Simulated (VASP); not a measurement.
**GW-BSE spectrum of HfS2**

Wanted: the lowest vertical excitons of HfS2 and its absorption. The cell is of the CdI2 type, one of the forms listed for this formula. The start joins lattice constants measured in a paper with the fractional positions of a database entry.

Program: VASP 6.6.1. Level of theory: PBE; plane waves and PAW (Hf_sv_GW, S), in the first sound run; inputs show where later runs differ. Results are calculated unless marked as measured.

## Step 1: The starting structure

Symmetry: P-3m1, No. 164, trigonal system. Conventional cell: a = 3.635 Å, b = 3.635 Å, c = 5.850 Å, α = 90.00°, β = 90.00°, γ = 120.00°. Hf has 6 S at 2.51 Å nearest. Nearest to S lie 3 Hf at 2.51 Å. Farther neighbours and most contacts between anions are not listed.

Structure file:

```cif
data_structure
_symmetry_space_group_name_H-M 'P 1'
_symmetry_Int_Tables_number 1
_cell_length_a 3.6350
_cell_length_b 3.6350
_cell_length_c 5.8500
_cell_angle_alpha 90.000
_cell_angle_beta 90.000
_cell_angle_gamma 120.000
_cell_volume 66.94
loop_
_atom_site_label
_atom_site_type_symbol
_atom_site_fract_x
_atom_site_fract_y
_atom_site_fract_z
_atom_site_occupancy
Hf1 Hf 0.00000 0.00000 0.00000 1
S2 S 0.66667 0.33333 0.76395 1
S3 S 0.33333 0.66667 0.23605 1
```

## Step 2: Relaxation

The atoms are relaxed first inside the given cell, which is kept (ISIF = 2), since band edges depend on the positions.

Contents of INCAR:

```
SYSTEM = HfS2
PREC = Accurate
ENCUT = 410
EDIFF = 1E-06
NELM = 100
ISMEAR = 0
SIGMA = 0.05
LREAL = .FALSE.
ALGO = Normal
GGA = PE
NBANDS = 18
LASPH = .TRUE.
LWAVE = .FALSE.
LCHARG = .FALSE.
KPAR = 8
IBRION = 2
NSW = 60
ISIF = 2
EDIFFG = -0.01
```

Contents of POSCAR:

```
HfS2
1.0
    3.6350000000      0.0000000000      0.0000000000
   -1.8175000000      3.1480020000      0.0000000000
    0.0000000000      0.0000000000      5.8500000000
Hf S
1 2
Direct
    0.0000000000      0.0000000000      0.0000000000
    0.6666666700      0.3333333300      0.7639520500
    0.3333333300      0.6666666700      0.2360479500
```

Contents of KPOINTS:

```
Automatic mesh
0
Gamma
7 7 4
0 0 0
```

Potentials, in the order of the species: Hf_sv_GW and S (PBE family, release 64).

On the command line:

```
$ mpirun -np 8 vasp_std
```

Log:

```text
[banner, memory and clock lines left out]
running    8 mpi-ranks, on    1 nodes
 distrk:  each k-point on    1 cores,    8 groups
 distr:  one band on    1 cores,    1 groups

 POSCAR found type information on POSCAR HfS
 POSCAR found :  2 types and       3 ions
|                                                                             |
|           W    W    AA    RRRRR   N    N  II  N    N   GGGG   !!!           |
|           W    W   A  A   R    R  NN   N  II  NN   N  G    G  !!!           |
|           W    W  A    A  R    R  N N  N  II  N N  N  G       !!!           |
|           W WW W  AAAAAA  RRRRR   N  N N  II  N  N N  G  GGG   !            |
|           WW  WW  A    A  R   R   N   NN  II  N   NN  G    G                |
|           W    W  A    A  R    R  N    N  II  N    N   GGGG   !!!           |
|                                                                             |
|     For optimal performance we recommend to set                             |
|       NCORE = 2 up to number-of-cores-per-socket                            |
|     NCORE specifies how many cores store one orbital (NPAR=cpu/NCORE).      |
|     This setting can greatly improve the performance of VASP for DFT.       |
|     The default, NCORE=1 might be grossly inefficient on modern             |
|     multi-core architectures or massively parallel machines. Do your        |
|     Unfortunately you need to use the default for GW and RPA                |
|     calculations (for HF NCORE is supported but not extensively tested      |
|     yet).                                                                   |
|                                                                             |

 LDA part: xc-table for (Slater+PW92), standard interpolation
 POSCAR, INCAR and KPOINTS ok, starting setup
 FFT: planning ... GRIDC
 FFT: planning ... GRID_SOFT
 FFT: planning ... GRID
 WAVECAR not read
 entering main loop
       N       E                     dE             d eps       ncg     rms          rms(c)
DAV:   1     0.153419958266E+03    0.15342E+03   -0.10472E+04  1008   0.100E+03
DAV:   2    -0.189191718067E+02   -0.17234E+03   -0.16938E+03  1374   0.253E+02
DAV:   3    -0.283320703521E+02   -0.94129E+01   -0.93922E+01  1354   0.665E+01
DAV:   4    -0.283969147104E+02   -0.64844E-01   -0.64808E-01  1436   0.598E+00
DAV:   5    -0.283978229673E+02   -0.90826E-03   -0.90799E-03  1420   0.612E-01    0.882E+01
DAV:   6    -0.257905567541E+02    0.26073E+01   -0.66659E+00  1110   0.122E+01    0.638E+01
DAV:   7    -0.258935288503E+02   -0.10297E+00   -0.40479E+00  1342   0.106E+01    0.811E+00
DAV:   8    -0.256452373787E+02    0.24829E+00   -0.11494E+00  1154   0.531E+00    0.432E+00
DAV:   9    -0.256299689297E+02    0.15268E-01   -0.11973E-01  1292   0.185E+00    0.935E+00
DAV:  10    -0.256275930201E+02    0.23759E-02   -0.24513E-02  1316   0.900E-01    0.409E+00
DAV:  11    -0.256276718478E+02   -0.78828E-04   -0.96623E-04  1322   0.223E-01    0.824E-01
DAV:  12    -0.256276467882E+02    0.25060E-04   -0.15566E-04  1210   0.742E-02    0.403E-01
DAV:  13    -0.256276498566E+02   -0.30685E-05   -0.28124E-05  1350   0.283E-02    0.735E-02
DAV:  14    -0.256276507858E+02   -0.92917E-06   -0.32782E-06  1198   0.979E-03
   1 F= -.25627651E+02 E0= -.25627651E+02  d E =-.256277E+02
 curvature:   0.00 expect dE= 0.000E+00 dE for cont linesearch  0.000E+00
 trial: gam= 0.00000 g(F)=  0.639E-01 g(S)=  0.000E+00 ort = 0.000E+00 (trialstep = 0.100E+01)
 search vector abs. value=  0.639E-01
 bond charge predicted
       N       E                     dE             d eps       ncg     rms          rms(c)
DAV:   1    -0.256621507453E+02   -0.34501E-01   -0.33365E+00  1018   0.794E+00    0.240E+00
DAV:   2    -0.256719462530E+02   -0.97955E-02   -0.13086E-01  1256   0.193E+00    0.803E-01
DAV:   3    -0.256715650282E+02    0.38122E-03   -0.25710E-03  1432   0.295E-01    0.289E-01
DAV:   4    -0.256715506408E+02    0.14387E-04   -0.35731E-04  1352   0.975E-02    0.235E-01
DAV:   5    -0.256715384940E+02    0.12147E-04   -0.23178E-05  1230   0.261E-02    0.954E-02
DAV:   6    -0.256715319327E+02    0.65613E-05   -0.43440E-05  1220   0.336E-02    0.891E-02
DAV:   7    -0.256715315592E+02    0.37344E-06   -0.64611E-06  1132   0.140E-02
   2 F= -.25671532E+02 E0= -.25671532E+02  d E =-.438808E-01
 trial-energy change:   -0.043881  1 .order   -0.043985   -0.063926   -0.024044
 step:   1.6029(harm=  1.6029)  dis= 0.06294  next Energy=   -25.678884 (dE=-0.512E-01)
 bond charge predicted
       N       E                     dE             d eps       ncg     rms          rms(c)
DAV:   1    -0.256754978724E+02   -0.39659E-02   -0.12112E+00  1012   0.476E+00    0.133E+00
DAV:   2    -0.256790987522E+02   -0.36009E-02   -0.48120E-02  1288   0.116E+00    0.476E-01
DAV:   3    -0.256789572530E+02    0.14150E-03   -0.85135E-04  1408   0.170E-01    0.174E-01
DAV:   4    -0.256789498870E+02    0.73660E-05   -0.11995E-04  1346   0.558E-02    0.139E-01
DAV:   5    -0.256789439462E+02    0.59408E-05   -0.11777E-05  1256   0.179E-02    0.520E-02
DAV:   6    -0.256789412446E+02    0.27016E-05   -0.14805E-05  1234   0.191E-02    0.542E-02
DAV:   7    -0.256789410774E+02    0.16721E-06   -0.17941E-06   980   0.741E-03
   3 F= -.25678941E+02 E0= -.25678941E+02  d E =-.512903E-01
 curvature:  -0.80 expect dE=-0.361E-05 dE for cont linesearch -0.361E-05
 trial: gam=-0.00832 g(F)=  0.450E-05 g(S)=  0.000E+00 ort = 0.536E-03 (trialstep = 0.112E+01)
 search vector abs. value=  0.417E-09
 reached required accuracy - stopping structural energy minimisation
```

Elapsed: 14 s, on 8 MPI ranks of AMD EPYC 7R43, shared host; peak memory 1.3 GiB; 1.8 min of CPU time.

The logs omit lines about the potential files and the build; timing stands in the text.

From OUTCAR (step 2):

```text
ion  position               nearest neighbor table
   1  0.000  0.000  0.000-   3 2.51   2 2.51   3 2.51   2 2.51   2 2.51   3 2.51
   2  0.667  0.333  0.764-   1 2.51   1 2.51   1 2.51
   3  0.333  0.667  0.236-   1 2.51   1 2.51   1 2.51

  LATTYP: Found a hexagonal cell.
 ALAT       =     3.6350000000
 C/A-ratio  =     1.6093535076

 Subroutine GETGRP returns: Found 12 space group operations
 (whereof 12 operations were pure point group operations)

The static configuration has the point symmetry D_3d.

 Found     28 irreducible k-points:

   k-points           NKPTS =     28   k-points in BZ     NKDIM =     28   number of bands    NBANDS=     18

   dimension x,y,z NGX =    24 NGY =   24 NGZ =   40
   dimension x,y,z NGXF=    48 NGYF=   48 NGZF=   80

   ENCUT  =  410.0 eV  30.13 Ry    5.49 a.u.   6.00  6.00  9.66*2*pi/ulx,y,z

   NELECT =      24.0000    total number of electrons

 k-points in reciprocal lattice and weights: Automatic mesh
   0.00000000  0.00000000  0.00000000       0.005
   0.14285714 -0.00000000  0.00000000       0.031
   0.28571429 -0.00000000  0.00000000       0.031
   0.42857143 -0.00000000  0.00000000       0.031
   0.14285714  0.14285714  0.00000000       0.031
   0.28571429  0.14285714  0.00000000       0.061
   0.42857143  0.14285714  0.00000000       0.031
   0.28571429  0.28571429  0.00000000       0.031
   0.00000000  0.00000000  0.25000000       0.010
[...]
0.42857143  0.14285714  0.50000000       0.031
   0.28571429  0.28571429  0.50000000       0.031

 average (electrostatic) potential at core
       1 -87.3769       2 -85.8900       3 -85.8900

 E-fermi :   4.9889

 k-point     1 :       0.0000    0.0000    0.0000
  band No.  band energies     occupation
    ...
      8       1.8239      2.00000
      9       1.8239      2.00000
     10       4.5269      2.00000
     11       4.5269      2.00000
     12       4.6703      2.00000
     13       6.5736      0.00000
     14       6.5736      0.00000
     15       7.1935      0.00000
     16       9.9674      0.00000
     17       9.9674      0.00000
    ...

 k-point     2 :       0.1429   -0.0000    0.0000
  band No.  band energies     occupation
    ...
      8       1.5940      2.00000
      9       1.9420      2.00000
     10       3.2634      2.00000
     11       4.0339      2.00000
     12       4.6106      2.00000
     13       6.5177      0.00000
     14       7.1667      0.00000
     15       7.5428      0.00000
     16       9.5987      0.00000
     17       9.9710      0.00000
    ...

 k-point     3 :       0.2857   -0.0000    0.0000
  band No.  band energies     occupation
    ...
      8       1.3511      2.00000
      9       1.6534      2.00000
     10       2.1352      2.00000
     11       3.4483      2.00000
     12       3.8877      2.00000
     13       6.1109      0.00000
     14       7.9656      0.00000
     15       8.2291      0.00000
     16      10.3288      0.00000
     17      10.3694      0.00000
    ...

  Total        0.3221627      0.3221626      0.7295072     -0.0000000      0.0000000      0.0000000
  in kB        7.7106415      7.7106398     17.4600253     -0.0000000      0.0000000      0.0000000
  external PRESSURE =      10.9604355 kB  Pullay stress =       0.0000000 kB

  energy-cutoff  :      410.00
  volume of cell :       66.94
      direct lattice vectors                 reciprocal lattice vectors
     3.635000000  0.000000000  0.000000000     0.275103164  0.158830903  0.000000000
    -1.817500000  3.148002000  0.000000000     0.000000000  0.317661806  0.000000000
     0.000000000  0.000000000  5.850000000     0.000000000  0.000000000  0.170940171

 POSITION                                       TOTAL-FORCE (eV/Angst)
 -----------------------------------------------------------------------------------
      0.00000      0.00000      0.00000         0.000000      0.000000      0.000000
      1.81750      1.04933      4.40618         0.000000      0.000000     -0.006829
     -0.00000      2.09867      1.44382        -0.000000     -0.000000      0.006829
 -----------------------------------------------------------------------------------
    total drift:                                0.000000     -0.000000     -0.000000

  FREE ENERGIE OF THE ION-ELECTRON SYSTEM (eV)
  ---------------------------------------------------
  free  energy   TOTEN  =       -25.6789410774 eV

  energy  without entropy=      -25.6789410774  energy(sigma->0) =      -25.67894108

 reached required accuracy - stopping structural energy minimisation

[... 3 further parts left out ...]
```

CONTCAR:

```
HfS2
   1.00000000000000
     3.6349999999999998    0.0000000000000000    0.0000000000000000
    -1.8174999999999999    3.1480020000000000    0.0000000000000000
     0.0000000000000000    0.0000000000000000    5.8499999999999996
  Hf              S
     1     2
Direct
     0.0000000000000000    0.0000000000000000    0.0000000000000000
     0.6666666699999979    0.3333333300000021    0.7531927088778559
     0.3333333300000021    0.6666666699999979    0.2468072911221440
```

The run keeps the 12 symmetry operations of its start, so it cannot find a distortion of lower symmetry.

The steps of the relaxation:

| step | energy less that of the first step (eV) | largest force (eV/Å) |
| --- | --- | --- |
| 1 | 0.0000 | 0.8140 |
| 2 | -0.0439 | 0.3062 |
| 3 | -0.0513 | 0.0068 |

The atoms that moved most (Å):

| atom | dx | dy | dz | length |
| --- | --- | --- | --- | --- |
| S2 | 0.000 | 0.000 | -0.063 | 0.063 |
| S3 | 0.000 | 0.000 | 0.063 | 0.063 |

The relaxed structure:

```cif
data_structure
_symmetry_space_group_name_H-M 'P 1'
_symmetry_Int_Tables_number 1
_cell_length_a 3.6350
_cell_length_b 3.6350
_cell_length_c 5.8500
_cell_angle_alpha 90.000
_cell_angle_beta 90.000
_cell_angle_gamma 120.000
_cell_volume 66.94
loop_
_atom_site_label
_atom_site_type_symbol
_atom_site_fract_x
_atom_site_fract_y
_atom_site_fract_z
_atom_site_occupancy
Hf1 Hf 0.00000 0.00000 0.00000 1
S2 S 0.66667 0.33333 0.75319 1
S3 S 0.33333 0.66667 0.24681 1
```

This step gave:

```yaml
free_energy_toten: -25.68 eV
fermi_energy: 4.989 eV
pressure: 1.096 GPa
```

At PBE, with these data sets, the largest force is down to 0.0068 eV/Å.

(Part 1 of 4 ends here.)

[Lines on the potential files, build, host, timing and source positions are cut from VASP's logs without a mark.]

[Logs are printed without paths, hosts, clocks, repeated set-up lines and the standing remarks that a program may print on its own settings, such as how far it seeks lower states.]

[Hosts, paths, dates, database ids (printed as entryN), source tags and the programs' standing remarks are cut or masked in the printed files.]

[Pressures printed for these runs are not shown converged in the cutoff: they can be off by several GPa and have the wrong sign.]

[In band tables of VASP the shares of atoms and orbitals are scaled to a sum of 1 inside the atoms' spheres.]
